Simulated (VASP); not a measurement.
# A single sheet of PtSe2: relaxation and electronic structure, part 2 of 2

Aim: model a single sheet of PtSe2 by a slab and find how far its highest filled level lies below the vacuum.

VASP 6.6.1; PBE with D3(BJ); plane waves and PAW (Se, Pt).

So far. Step 2 (Surface relaxation): The run ended after 3 ionic steps, 0.029 eV below its first step, once the forces on the free atoms met EDIFFG = -0.03.

**3. Potential and states of the slab**

A static run writes the electrostatic potential without exchange and correlation (LVHAR), which is flat in the vacuum and gives the level to count from. The dipole correction cancels the field that unlike faces would set up across the vacuum.

Input file INCAR:

```
SYSTEM = PtSe2
PREC = Normal
ENCUT = 300
EDIFF = 1E-06
NELM = 120
ISMEAR = 0
SIGMA = 0.05
LREAL = .FALSE.
ALGO = Fast
GGA = PE
IVDW = 12
NBANDS = 24
LASPH = .TRUE.
LORBIT = 11
LWAVE = .FALSE.
LCHARG = .TRUE.
IDIPOL = 3
LDIPOL = .TRUE.
DIPOL = 0.5 0.5 0.5
LVHAR = .TRUE.
LVACPOTAV = .TRUE.
LELF = .TRUE.
NEDOS = 1500
```

Input file POSCAR:

```
PtSe2
1.0
    3.7240000000      0.0000000000      0.0000000000
   -1.8620000000      3.2250786040      0.0000000000
    0.0000000000      0.0000000000     17.5310000000
Se Pt
2 1
Direct
    0.3333333330      0.6666666670      0.5748992820
    0.6666666670      0.3333333330      0.4251007180
    0.0000000000      0.0000000000      0.5000000000
```

Input file KPOINTS:

```
Automatic mesh
0
Gamma
9 9 1
0 0 0
```

Input file KPOINTS_OPT:

```
Line mode
14
Line-mode
Reciprocal
  0.00000000   0.00000000   0.00000000 GAMMA
  0.50000000   0.00000000   0.00000000 M

  0.50000000   0.00000000   0.00000000 M
  0.33333333   0.33333333   0.00000000 K

  0.33333333   0.33333333   0.00000000 K
  0.00000000   0.00000000   0.00000000 GAMMA
```

PAW data sets: Se and Pt (PBE family, release 64).

On the command line:

```
$ mpirun -np 2 vasp_std
```

Output:

```text
[banner, memory and clock lines left out]
running    2 mpi-ranks, on    1 nodes
 distrk:  each k-point on    2 cores,    1 groups
 distr:  one band on    1 cores,    2 groups

 POSCAR found type information on POSCAR SePt
 POSCAR found :  2 types and       3 ions
 LDA part: xc-table for (Slater+PW92), standard interpolation
 POSCAR, INCAR and KPOINTS ok, starting setup
 FFT: planning ... GRIDC
 FFT: planning ... GRID_SOFT
 FFT: planning ... GRID
 WAVECAR not read
 entering main loop
       N       E                     dE             d eps       ncg     rms          rms(c)
DAV:   1     0.111176476332E+03    0.11118E+03   -0.57170E+03   576   0.447E+02
DAV:   2    -0.619082114446E+01   -0.11737E+03   -0.11070E+03   776   0.122E+02
DAV:   3    -0.150230052649E+02   -0.88322E+01   -0.87545E+01   752   0.370E+01
DAV:   4    -0.151435920079E+02   -0.12059E+00   -0.12056E+00   664   0.486E+00
DAV:   5    -0.151457568513E+02   -0.21648E-02   -0.21648E-02   784   0.638E-01    0.122E+01
RMM:   6    -0.145212738972E+02    0.62448E+00   -0.30686E+00   595   0.746E+00    0.680E+00
RMM:   7    -0.143417298479E+02    0.17954E+00   -0.48619E-01   577   0.304E+00    0.327E+00
RMM:   8    -0.142985495136E+02    0.43180E-01   -0.56521E-02   640   0.125E+00    0.429E-01
RMM:   9    -0.142983248494E+02    0.22466E-03   -0.99621E-03   696   0.495E-01    0.177E-01
RMM:  10    -0.142984336616E+02   -0.10881E-03   -0.90805E-04   742   0.152E-01    0.126E-01
RMM:  11    -0.142985646587E+02   -0.13100E-03   -0.40298E-04   717   0.924E-02    0.636E-02
RMM:  12    -0.142985188981E+02    0.45761E-04   -0.15464E-04   715   0.609E-02    0.998E-03
RMM:  13    -0.142985567704E+02   -0.37872E-04   -0.26778E-05   784   0.230E-02    0.727E-03
RMM:  14    -0.142985758203E+02   -0.19050E-04   -0.77538E-06   778   0.108E-02    0.951E-03
RMM:  15    -0.142985983874E+02   -0.22567E-04   -0.34739E-06   759   0.775E-03    0.129E-02
RMM:  16    -0.142986015885E+02   -0.32012E-05   -0.93740E-07   684   0.381E-03    0.494E-03
RMM:  17    -0.142986085167E+02   -0.69282E-05   -0.34342E-07   667   0.234E-03    0.252E-03
RMM:  18    -0.142986135820E+02   -0.50653E-05   -0.10521E-07   635   0.140E-03    0.593E-04
RMM:  19    -0.142986166201E+02   -0.30381E-05   -0.19131E-08   558   0.837E-04    0.481E-04
RMM:  20    -0.142986185109E+02   -0.18908E-05   -0.19703E-08   540   0.820E-04    0.415E-04
RMM:  21    -0.142986187227E+02   -0.21181E-06   -0.27736E-09   494   0.709E-04
|                                                                             |
|           W    W    AA    RRRRR   N    N  II  N    N   GGGG   !!!           |
|           W    W   A  A   R    R  NN   N  II  NN   N  G    G  !!!           |
|           W    W  A    A  R    R  N N  N  II  N N  N  G       !!!           |
|           W WW W  AAAAAA  RRRRR   N  N N  II  N  N N  G  GGG   !            |
|           WW  WW  A    A  R   R   N   NN  II  N   NN  G    G                |
|           W    W  A    A  R    R  N    N  II  N    N   GGGG   !!!           |
|                                                                             |
|     Did not find any points to average over, which means that no vacuum     |
|     field-free region was found. Please increase the size of  your cell     |
|     in the dimension of the dipole correction to obtain accurate            |
|     workfunction values.                                                    |
|                                                                             |

   1 F= -.15189620E+02 E0= -.15189620E+02  d E =-.115076E-10
 Start KPOINTS_OPT (optional k-point list driver)
k-point batch [1-12\42]
       N       E                     dE             ncg
DAV:   1    -0.376939091350E+03   -0.27715E+04      584
DAV:   2    -0.175821719259E+04   -0.13813E+04      784
DAV:   3    -0.186372834432E+04   -0.10551E+03      704
DAV:   4    -0.186509868911E+04   -0.13703E+01      704
DAV:   5    -0.186512695336E+04   -0.28264E-01      776
DAV:   6    -0.186512777250E+04   -0.81914E-03      728
DAV:   7    -0.186512780804E+04   -0.35539E-04      784
DAV:   8    -0.186512780964E+04   -0.15950E-05      616
DAV:   9    -0.186512780971E+04   -0.76443E-07      488
[...]
k-point batch [37-42\42]
       N       E                     dE             ncg
DAV:   1     0.247647359090E+04   -0.56697E+03      288
DAV:   2     0.178877674900E+04   -0.68770E+03      368
DAV:   3     0.172959624873E+04   -0.59181E+02      376
DAV:   4     0.172886232219E+04   -0.73393E+00      328
DAV:   5     0.172884633967E+04   -0.15983E-01      432
DAV:   6     0.172884602345E+04   -0.31621E-03      376
DAV:   7     0.172884601334E+04   -0.10112E-04      440
DAV:   8     0.172884601294E+04   -0.40002E-06      296
```

Run time: 12 s. Hardware: 2 MPI ranks of Intel Xeon 6975P-C (Granite Rapids), shared host; peak memory 0.31 GiB; 23 s of CPU time.

From OUTCAR (step 3):

```text
The static configuration has the point symmetry D_3d.

 Found     12 irreducible k-points:

   k-points           NKPTS =     12   k-points in BZ     NKDIM =     12   number of bands    NBANDS=     24

   NELECT =      22.0000    total number of electrons

 E-fermi :  -2.2706

 k-point     1 :       0.0000    0.0000    0.0000
  band No.  band energies     occupation
    ...
      7      -5.3231      2.00000
      8      -3.7257      2.00000
      9      -3.0971      2.00000
     10      -2.4867      2.00000
     11      -2.4866      2.00000
     12       0.4895      0.00000
     13       0.4895      0.00000
     14       2.0351      0.00000
     15       2.8057      0.00000
     16       3.1640      0.00000
    ...

 k-point     2 :       0.1111    0.0000    0.0000
  band No.  band energies     occupation
    ...
      7      -5.4142      2.00000
      8      -4.1308      2.00000
      9      -2.8787      2.00000
     10      -2.5685      2.00000
     11      -2.4922      2.00000
     12      -0.2891      0.00000
     13       0.3064      0.00000
     14       2.4574      0.00000
     15       3.0393      0.00000
     16       3.5997      0.00000
    ...

 Edisp (eV)   -0.89100

  Total      -0.36126    -0.36126    -0.02752    -0.00000     0.00000     0.00000
  in kB      -2.74896    -2.74896    -0.20938    -0.00000     0.00000     0.00000
  external pressure =       -1.90 kB  Pullay stress =        0.00 kB

 POSITION                                       TOTAL-FORCE (eV/Angst)
 -----------------------------------------------------------------------------------
     -0.00000      2.15005     10.07856        -0.000000      0.000000      0.020314
      1.86200      1.07503      7.45244         0.000000     -0.000000     -0.020314
      0.00000      0.00000      8.76550        -0.000000      0.000000      0.000000
 -----------------------------------------------------------------------------------
    total drift:                               -0.000000     -0.000000     -0.000000

  FREE ENERGIE OF THE ION-ELECTRON SYSTEM (eV)
  ---------------------------------------------------
  free  energy   TOTEN  =       -15.1896196476 eV

  energy  without entropy=      -15.1896196476  energy(sigma->0) =      -15.18961965

 vacuum level on the upper side and lower side of the slab         3.208         3.208

 total charge
# of ion       s       p       d       tot
------------------------------------------
    1        1.477   2.246   0.056   3.779
    2        1.477   2.246   0.056   3.779
    3        0.676   0.697   7.984   9.357
--------------------------------------------------
tot          3.630   5.188   8.097  16.915

[... 7 parts as in an earlier step ...]

[... 6 further parts left out ...]
```

This step gave:

- electronic cycles: 21
- Fermi energy: -2.271 eV
- least gap on mesh and path: 1.368 eV
- least direct gap on mesh and path: 1.555 eV
- vacuum levels: 3.208, 3.208 eV
- ionisation potentials of the upper and lower face: 5.691, 5.691 eV
- electron affinities of the upper and lower face: 4.323, 4.323 eV

Electronic bands along the path, in eV, zero at the valence-band top; v1 is the highest filled band, c1 the lowest empty one:

```
          point     v4     v3     v2     v1    c1    c2    c3    c4
              Γ  -1.24  -0.61   0.00   0.00  2.97  2.97  4.52  5.29
0.54 of the way  -2.24  -0.75  -0.45  -0.30  1.45  2.57  5.38  6.08
              M  -2.29  -1.95  -1.81  -1.41  2.40  2.72  4.70  6.19
0.54 of the way  -2.36  -2.27  -1.19  -0.94  1.89  2.21  5.56  7.38
              K  -2.51  -2.24  -0.97  -0.97  1.80  1.80  6.09  8.15
0.54 of the way  -2.23  -0.69  -0.57  -0.04  1.76  1.86  6.06  6.18
              Γ  -1.24  -0.61   0.00   0.00  2.97  2.97  4.52  5.29
```

Of the projections kept (Se, Pt), the largest for each band there; the rest of the weight can lie on other orbitals:

| point | v4 | v3 | v2 | v1 | c1 | c2 | c3 | c4 |
| --- | --- | --- | --- | --- | --- | --- | --- | --- |
| Γ | Pt 0.79 | Se 0.98 | Se 0.90 | Se 0.90 | Se 0.60 | Se 0.60 | Se 0.57 | Se 0.57 |
| M | Pt 0.92 | Pt 0.88 | Se 0.80 | Se 0.88 | Se 0.50 | Se 0.58 | Pt 0.61 | Se 0.62 |
| K | Pt 0.98 | Se 0.77 | Pt 0.71 | Pt 0.71 | Se 0.51 | Se 0.51 | Pt 0.54 | Se 0.58 |
| Γ | Pt 0.79 | Se 0.98 | Se 0.90 | Se 0.90 | Se 0.60 | Se 0.60 | Se 0.57 | Se 0.57 |

The density of states has structure finer than the step of the table below, so its rows give means over 1 eV, whole bins alone (the curve runs from -12.0 to 9.32 eV). Peaks (eV: height): total -4.8: 9.55, -2.2: 10.3, 8.5: 9.56, 8.9: 10.5; Se s -4.5: 0.155, 6.3: 0.205, 6.8: 0.162, 7.2: 0.161; Se p -4.8: 2.15, -1.3: 2.33, -0.2: 2.98, 2.1: 2.13; Se d 5.8: 0.434, 8.5: 0.523, 8.9: 0.911, 9.2: 0.535; Pt s -5.6: 0.861, 5.2: 0.632, 5.8: 1.22, 6.1: 0.624.

Means over bins of 0.077 eV. The density of states by energy, zero at the valence-band top; means over each step; values in states/eV/cell:

```csv
energy (eV),total,Se s,Se p,Se d,Pt s,Pt p,Pt d
-7,0,0,0,0,0,0,0
-6,0.835,0.0135,0.217,0.00551,0.157,0.00399,0.160
-5,3.92,0.0563,0.891,0.0315,0.130,0.0601,1.84
-4,3.09,0.0597,0.707,0.0211,0.0935,0.0962,1.32
-3,2.09,0.0263,0.303,0.0175,0.0311,0.0434,1.30
-2,3.26,0.0485,0.480,0.0213,0.144,0.0905,1.93
-1,2.96,0.0232,0.999,0.0102,0.0103,0.203,0.956
0,1.84,0.00313,0.868,0.00478,1.7e-4,0.108,0.311
1,0.189,0.00797,0.0468,0.00303,1.8e-4,0.00119,0.0653
2,3.19,0.0726,1.07,0.0439,0.00463,0.0178,1.05
3,0.620,7.1e-5,0.272,0.00910,2.8e-6,0.00119,0.188
4,0.00960,0.00125,3.7e-5,0,8.8e-4,0,7.3e-5
5,1.05,0.0364,0.0874,0.0625,0.182,0.0208,0.0287
6,2.69,0.0660,0.238,0.123,0.274,0.0912,0.0431
7,2.79,0.0724,0.152,0.122,0.0825,0.129,0.0450
8,3.43,0.0604,0.153,0.194,0.0263,0.208,0.0496
```

Zero at the Fermi level. Planar average of the electrostatic potential against height:

| height (Å) | planar average of the electrostatic potential (eV) |
| --- | --- |
| 0.0 | 5.48 |
| 0.5 | 5.48 |
| 1.0 | 5.48 |
| 1.5 | 5.48 |
| 2.0 | 5.48 |
| 2.5 | 5.48 |
| 3.0 | 5.48 |
| 3.5 | 5.48 |
| 4.0 | 5.48 |
| 4.5 | 5.47 |
| 5.0 | 5.44 |
| 5.5 | 5.33 |
| 6.0 | 4.86 |
| 6.5 | 2.90 |
| 7.0 | -4.46 |
| 7.5 | -7.37 |
| 8.0 | -8.45 |
| 8.5 | -10.3 |
| 9.0 | -10.5 |
| 9.5 | -8.48 |
| 10.0 | -7.44 |
| 10.5 | -4.84 |
| 11.0 | 2.64 |
| 11.5 | 4.80 |
| 12.0 | 5.32 |
| 12.5 | 5.44 |
| 13.0 | 5.47 |
| 13.5 | 5.48 |
| 14.0 | 5.48 |
| 14.5 | 5.48 |
| 15.0 | 5.48 |
| 15.5 | 5.48 |
| 16.0 | 5.48 |
| 16.5 | 5.48 |
| 17.0 | 5.48 |

Density of states in the PAW spheres, an atom over height of the layer and energy from the Fermi level.

Ten even steps from '_' (0.00 states/eV) to '@' (3.71 states/eV), each cell a mean:
```
______
______
::::::
..--..
__::__
..--..
__..__
..@@..
__--__
__--__
__++__
..++..
__::__
..==..
..%%..
__--__
__..__
______
______
______
______
______
```
Columns: height of the layer (Å) from 7.5 to 10.1; rows upwards: energy from the Fermi level (eV) from -7.9 to 0.5.

Electrostatic potential energy in the ca plane at fractional y = 0.000, with atoms of Pt within 0.2 Å of it. With pseudopotentials it is smooth inside the atoms' cores, unlike the true potential.

Ten even steps from '0' (-35 eV) to '9' (3 eV), each cell a mean:
```
99999999999999999997000038999999999999999999
99999999999999999998410278999999999999999999
99999999999999999988877788999999999999999999
99999999999999999888889887899999999999999999
99999999999999999877899887899999999999999999
99999999999999999888888888899999999999999999
99999999999999999998743588999999999999999999
99999999999999999998200058999999999999999999
99999999999999999996000028999999999999999999
```
Columns run along c (17.5 Å; values clipped at the 3rd and 97th percentile), rows up along a (3.7 Å). Atoms in or near the plane, at fractional coordinates: Pt at (0.50, 0.00).

Valence density in the ca plane at fractional y = 0.000, with atoms of Pt within 0.2 Å of it. It is the smooth field of the valence electrons, not physical close to the nuclei.

Ten steps, logarithmic in the rise over the least value, from '0' (0.0 e/Å³) to '9' (3.3 e/Å³), each cell a mean:
```
00000000000000001235899874210000000000000000
00000000000000001235688754311000000000000000
00000000000000012344555554321000000000000000
00000000000000012445444455432100000000000000
00000000000000013455443455432100000000000000
00000000000000012345544454431000000000000000
00000000000000001244567654321000000000000000
00000000000000001235789864210000000000000000
00000000000000000136899974210000000000000000
```
Columns run along c (17.5 Å), rows up along a (3.7 Å). Atoms in or near the plane, at fractional coordinates: Pt at (0.50, 0.00).

ELF in the ca plane at fractional y = 0.000, with atoms of Pt within 0.2 Å of it. It is the smooth field of the valence electrons, not physical close to the nuclei.

Ten even steps from '0' (0.00) to '9' (0.72), each cell a mean:
```
00000000000000000124300143200000000000000000
00000000000000001234433344321000000000000000
00000000000010135676544467654200000000000000
00000000000001358998632479997420000000000000
00000000000301369998632479998520020000000000
00000000000000246887633478875310000000000000
00000000000000012455444455432100000000000000
00000000000000000134411243210000000000000000
00000000000000000135302154200000000000000000
```
Columns run along c (17.5 Å), rows up along a (3.7 Å). Atoms in or near the plane, at fractional coordinates: Pt at (0.50, 0.00).

The map of layer states is cut here 0.5 eV above the Fermi level, so it leaves out the states above that.

The vacuum level lies 5.69 eV above the highest filled level at the upper face; both faces agree, as the slab has next to no dipole.

The program found no field-free point at its default tolerance, but its printed level agrees with the flat part of the planar average.

**4. Putting the energies together**

This step: slab, PBE + D3(BJ); plane waves and PAW (VASP 6.6.1).

No new run; the numbers come from the runs before.

Numbers from this step:

```
ionisation potential at the upper face : 5.691 eV
```

**5. Outcome**

```
ionisation potential of the clean slab : 5.69 eV
```

The ionisation potential is 5.69 eV at both faces. The atom that ends on top (Se) moved outwards by 0.05 Å, counted from the mean of all atoms. Semilocal band edges put the ionisation potential too low and the gap too small. Spin-orbit coupling is left out, which matters for the heavy elements here. The cell in the plane was kept as given and was not relaxed here. The slab has a gap, so the level below the vacuum is counted from the highest filled level.

[Lines on the potential files, build, host, timing and source positions are cut from VASP's logs without a mark.]

[Logs are printed without paths, hosts, clocks, repeated set-up lines and the standing remarks that a program may print on its own settings, such as how far it seeks lower states.]

[Hosts, paths, dates, database ids (printed as entryN), source tags and the programs' standing remarks are cut or masked in the printed files.]

[Runs that stopped without an error message from VASP are left out.]

[In band tables of VASP the shares of atoms and orbitals are scaled to a sum of 1 inside the atoms' spheres.]
